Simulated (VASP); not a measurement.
# Bi in VASP: electric field gradients with LDA

Aim: the electric field gradients of Bi with LDA.

All numbers are computed with VASP 6.6.1; they aren't measurements. Logs are shortened: lines on timing, memory, paths and dates and some standing lists are left out, and cuts for length are marked.

## 1. The cell of the first run

The cell holds a slab with vacuum, 6 atoms: a = 4.537 Å, b = 5.200 Å, c = 23.477 Å, α = 90.00°, β = 90.00°, γ = 90.00°.

## 2. Electric field gradients, LDA

Input file INCAR:

```
PREC     = Accurate       # precision mode
ENCUT    = 520            # plane-wave cutoff, eV
EDIFF    = 1E-8           # SCF threshold, eV
ISMEAR   = -1             # smearing method
SIGMA    = 0.05           # smearing width, eV
LREAL    = F              # projectors in reciprocal space
LASPH    = T              # aspherical terms in the spheres
NELM     = 60             # most SCF steps
ALGO     = Normal         # electronic algorithm
ISIF     = 2              # what is computed and relaxed
LWAVE    = F              # write WAVECAR
LCHARG   = F              # write CHGCAR
GGA      = CA             # functional
LEFG     = T            
NBANDS   = 54             # bands
KPAR     = 4
```

Input file KPOINTS:

```
Automatic mesh
0
Gamma
  8 8 1
```

Input file POSCAR:

```
Bi
1.0
    4.5367400000      0.0000000000      0.0000000000
    0.0000000000      5.1998300000      0.0000000000
    0.0000000000      0.0000000000     23.4771522410
Bi
6
Direct
    0.7500000000      0.7500000000      0.6440603946
    0.7500000000      0.2500000000      0.5672786911
    0.2500000000      0.7500000000      0.5557837690
    0.2500000000      0.2500000000      0.4442162310
    0.7500000000      0.7500000000      0.4327213089
    0.7500000000      0.2500000000      0.3559396054
```

Potentials or basis: VASP PAW LDA potentials, release 64 (Bi_d).

Run with:

```
> cat potpaw_LDA.64/Bi_d/POTCAR > POTCAR
> mpirun -np 4 vasp_std > vasp.out
```

OUTCAR:

```text
PREC = Accurate
   ENCUT = 520
   EDIFF = 1E-8
   ISMEAR = -1
   LREAL = F
   LASPH = T
   NELM = 60
   ISIF = 2
   GGA = CA

 ion  position               nearest neighbor table
   1  0.750  0.750  0.644-   3 3.07   3 3.07   2 3.16   2 3.16
   2  0.750  0.250  0.567-   1 3.16   1 3.16   3 3.46   3 3.46   3 3.46   3 3.46   4 3.67   4 3.67

   3  0.250  0.750  0.556-   1 3.07   1 3.07   2 3.46   2 3.46   2 3.46   2 3.46   5 3.67   5 3.67
                             4 3.69   4 3.69
   4  0.250  0.250  0.444-   6 3.07   6 3.07   5 3.46   5 3.46   5 3.46   5 3.46   2 3.67   2 3.67
                             3 3.69   3 3.69
   5  0.750  0.750  0.433-   6 3.16   6 3.16   4 3.46   4 3.46   4 3.46   4 3.46   3 3.67   3 3.67

   6  0.750  0.250  0.356-   4 3.07   4 3.07   5 3.16   5 3.16

  LATTYP: Found a simple orthorhombic cell.
 ALAT       =     4.5367400000
 B/A-ratio  =     1.1461600180
 C/A-ratio  =     5.1748948013

  Lattice vectors:

 A1 = (   4.5367400000,   0.0000000000,   0.0000000000)
 A2 = (   0.0000000000,   5.1998300000,   0.0000000000)
 A3 = (   0.0000000000,   0.0000000000,  23.4771522410)

Analysis of symmetry for initial positions (statically):
=====================================================================
 Subroutine PRICEL returns:
 Original cell was already a primitive cell.

 Routine SETGRP: Setting up the symmetry group for a
 simple orthorhombic supercell.

 Subroutine GETGRP returns: Found  8 space group operations
 (whereof  2 operations were pure point group operations)
 out of a pool of  8 trial point group operations.

The static configuration has the point symmetry C_2 .
 The point group associated with its full space group is D_2h.

Analysis of symmetry for dynamics (positions and initial velocities):
=====================================================================
 Subroutine PRICEL returns:
 Original cell was already a primitive cell.

 Routine SETGRP: Setting up the symmetry group for a
 simple orthorhombic supercell.

 Subroutine GETGRP returns: Found  8 space group operations
 (whereof  2 operations were pure point group operations)
 out of a pool of  8 trial point group operations.

The dynamic configuration has the point symmetry C_2 .
 The point group associated with its full space group is D_2h.

 Subroutine INISYM returns: Found  8 space group operations
 (whereof  2 operations are pure point group operations),
 and found     1 'primitive' translations

----------------------------------------------------------------------------------------

                                     Primitive cell

  volume of cell :     553.8325

  direct lattice vectors                    reciprocal lattice vectors
     4.536740000  0.000000000  0.000000000     0.220422594  0.000000000  0.000000000
     0.000000000  5.199830000  0.000000000     0.000000000  0.192313979  0.000000000
     0.000000000  0.000000000 23.477152241     0.000000000  0.000000000  0.042594604

  length of vectors
     4.536740000  5.199830000 23.477152241     0.220422594  0.192313979  0.042594604

  position of ions in fractional coordinates (direct lattice)
     0.750000000  0.750000000  0.644060395
     0.750000000  0.250000000  0.567278691
     0.250000000  0.750000000  0.555783769
     0.250000000  0.250000000  0.444216231
     0.750000000  0.750000000  0.432721309
     0.750000000  0.250000000  0.355939605

  ion indices of the primitive-cell ions
   primitive index   ion index
                 1           1
                 2           2
                 3           3
                 4           4
                 5           5
                 6           6

----------------------------------------------------------------------------------------

 KPOINTS: Automatic mesh

Automatic generation of k-mesh.
 Grid dimensions read from file:
[... 60 lines left out ...]
   LSORBIT =      F    spin-orbit coupling
   LASPH  =      T    aspherical Exc in radial PAW
   ENCUT  =  520.0 eV  38.22 Ry    6.18 a.u.   8.44  9.67 43.65*2*pi/ulx,y,z
   NELM   =     60;   NELMIN=  2; NELMDL= -5     # of ELM steps
   EDIFF  = 0.1E-07   stopping-criterion for ELM
   LREAL  =      F    real-space projection
   EDIFFG = 0.1E-06   stopping-criterion for IOM
   NSW    =      0    number of steps for IOM
   IBRION =     -1    ionic relax: 0-MD 1-quasi-New 2-CG
   NFREE  =      0    steps in history (QN), initial steepest desc. (CG)
   ISIF   =      2    stress and relaxation
   ISYM   =      2    0-nonsym 1-usesym 2-fastsym
   POTIM  = 0.5000    time-step for ionic-motion
   TEBEG  =    0.0;   TEEND  =   0.0 temperature during run
   PSTRESS=    0.0 pullay stress
   NELECT =      90.0000    total number of electrons
   NUPDOWN=      -1.0000    fix difference up-down
   EMIN   =  10.00;   EMAX   =-10.00  energy-range for DOS
   EFERMI =   0.00;   METHOD = LEGACY
   ISMEAR =    -1;   SIGMA  =   0.05  broadening in eV -4-tet -1-fermi 0-gaus
   EFERMI_NEDOS =   21; number of points for ismear=-14 and -15
   IALGO  =     38    algorithm
   IMIX   =      4    mixing-type and parameters
     AMIX     =   0.40;   BMIX     =  1.00
     AMIX_MAG =   1.60;   BMIX_MAG =  1.00
  volume/ion in A,a.u.               =      92.31       622.91
  Fermi-wavevector in a.u.,A,eV,Ry     =   0.893366  1.688217 10.858853  0.798103
  Thomas-Fermi vector in A             =   2.015434
   LORBIT       =      0    0 simple, 1 ext, 2 COOP (PROOUT), +10 PAW based schemes
   GGA     = CA    functional components
   LHFCALC =     F    Hartree Fock is set to
   AEXX    =    0.0000 exact exchange contribution
   IVDW    =     0    specifies the selected vdW correction
   LEPSILON=     F    determine dielectric tensor
   LRPA    =     F    only Hartree local field effects (RPA)
 non-spin polarized calculation
  energy-cutoff  :      520.00
  volume of cell :      553.83
 maximum number of plane-waves:     14959
 NGX is ok and might be reduce to    36
   NGX = 17   NGY = 19   NGZ = 87

 number of electron      89.9999990 magnetization

 Free energy of the ion-electron system (eV)
  ---------------------------------------------------
  ext. energy  EPLUGINS =         0.00000000
  ---------------------------------------------------
  free energy    TOTEN  =       -25.40754418 eV

  energy without entropy =      -25.37752437  energy(sigma->0) =      -25.39253427

 E-fermi :  -0.1489     XC(G=0):  -4.3109

 val. band max:       -0.1636224546   @ k =   0.1250   0.2500   0.0000
 cond. band min:      -0.1476027509   @ k =   0.0000   0.2500   0.0000
 fundamental gap:      0.0160197037
 Fermi energy:        -0.1489451649

 k-point     1 :       0.0000    0.0000    0.0000
  band No.  band energies     occupation
      1     -23.2593      2.00000
      2     -23.2451      2.00000
      3     -23.2014      2.00000
      4     -23.1856      2.00000
      5     -23.1848      2.00000
      6     -23.1697      2.00000
[... 1357 lines left out ...]
     53       3.2497      0.00000
     54       3.2497      0.00000

 [... further k-points ...]

------------------------ aborting loop because EDIFF is reached ----------------------------------------

  FORCE on cell =-STRESS in cart. coord.  units (eV):
  Direction    XX          YY          ZZ          XY          YZ          ZX
  --------------------------------------------------------------------------------------
  -------------------------------------------------------------------------------------
  Total       -1.6374958     -2.1316111     -0.5842192      0.0000000      0.0000000      0.0000000
  in kB       -4.7370975     -6.1665194     -1.6900827      0.0000000      0.0000000      0.0000000
  external PRESSURE =      -4.1978999 kB  Pullay stress =       0.0000000 kB

 VOLUME and BASIS-vectors are now :
 -----------------------------------------------------------------------------
  energy-cutoff  :      520.00
  volume of cell :      553.83
      direct lattice vectors                 reciprocal lattice vectors
     4.536740000  0.000000000  0.000000000     0.220422594  0.000000000  0.000000000
     0.000000000  5.199830000  0.000000000     0.000000000  0.192313979  0.000000000
     0.000000000  0.000000000 23.477152241     0.000000000  0.000000000  0.042594604

 POSITION                                       TOTAL-FORCE (eV/Angst)
 -----------------------------------------------------------------------------------
      3.40255      3.89987     15.12070         0.000000      0.000000      0.012194
      3.40255      1.29996     13.31809         0.000000      0.000000      0.057848
      1.13418      3.89987     13.04822         0.000000      0.000000     -0.286086
      1.13418      1.29996     10.42893         0.000000      0.000000      0.286086
      3.40255      3.89987     10.15906         0.000000     -0.000000     -0.057848
      3.40255      1.29996      8.35645         0.000000      0.000000     -0.012194
 -----------------------------------------------------------------------------------
    total drift:                                0.000000      0.000000      0.000000

  FREE ENERGIE OF THE ION-ELECTRON SYSTEM (eV)
  ---------------------------------------------------
  free  energy   TOTEN  =       -25.4075441821 eV

  energy  without entropy=      -25.3775243674  energy(sigma->0) =      -25.39253427

 Electric field gradients (V/A^2)
---------------------------------------------------------------------
 ion       V_xx      V_yy      V_zz      V_xy      V_xz      V_yz
---------------------------------------------------------------------
   1      34.127   143.309  -177.436    -0.000     0.000     0.000
   2    -113.673   314.516  -200.843     0.000    -0.000     0.000
   3      79.074   -32.157   -46.917     0.000    -0.000     0.000
   4      79.074   -32.157   -46.917     0.000    -0.000    -0.000
   5    -113.673   314.516  -200.843    -0.000    -0.000     0.000
   6      34.127   143.309  -177.436     0.000     0.000     0.000
---------------------------------------------------------------------

 Electric field gradients after diagonalization (V/A^2)
 (convention: |V_zz| > |V_xx| > |V_yy|)
----------------------------------------------------------------------
 ion       V_xx      V_yy      V_zz     asymmetry (V_yy - V_xx)/ V_zz
----------------------------------------------------------------------
   1     143.309    34.127  -177.436       0.615
   2    -200.843  -113.673   314.516       0.277
   3     -46.917   -32.157    79.074       0.187
   4     -46.917   -32.157    79.074       0.187
   5    -200.843  -113.673   314.516       0.277
   6     143.309    34.127  -177.436       0.615
----------------------------------------------------------------------

           NMR quadrupolar parameters

 Cq : quadrupolar parameter    Cq=e*Q*V_zz/h
 eta: asymmetry parameters     (V_yy - V_xx)/ V_zz
 Q  : nuclear electric quadrupole moment in mb (millibarn)
----------------------------------------------------------------------
 ion       Cq(MHz)       eta       Q (mb)
----------------------------------------------------------------------
   1      -0.429       0.615       1.000
   2       0.760       0.277       1.000
   3       0.191       0.187       1.000
   4       0.191       0.187       1.000
   5       0.760       0.277       1.000
   6      -0.429       0.615       1.000
----------------------------------------------------------------------
```

Wall time 6.6 min (4 MPI ranks of Intel Xeon Platinum 8375C at 2.90GHz (Ice Lake), shared host); peak memory 0.76 GiB.

What came out:

```yaml
Free_energy: -25.4075 eV
Largest_force: 0.286 eV/Å
Band_gap_on_the_k_mesh: zero (bands 45 and 46 overlap by 2.07 eV)
Largest_electric_field_gradient_by_atom: Bi -177.4, +314.5, +79.1 (each value once) V/Å²
```

Forces on the atoms (eV/Å):
```
Bi   0.000  0.000  0.012
Bi   0.000  0.000  0.058
Bi   0.000  0.000 -0.286
Bi   0.000  0.000  0.286
Bi   0.000  0.000 -0.058
Bi   0.000  0.000 -0.012
```

Electric field gradients, principal values (V/Å²):
```tsv
atom	least	middle	greatest (by size)
1 Bi	34.127	143.309	-177.436
2 Bi	-113.673	-200.843	314.516
3 Bi	-32.157	-46.917	79.074
4 Bi	-32.157	-46.917	79.074
5 Bi	-113.673	-200.843	314.516
6 Bi	34.127	143.309	-177.436
```

Caveat: there is no dipole correction, which matters where the two faces differ; without QUAD_EFG the Cq values of the log hold for a quadrupole moment of 1 mb, not for the nuclei; spin-orbit coupling is left out, which moves the levels of the heavy elements.
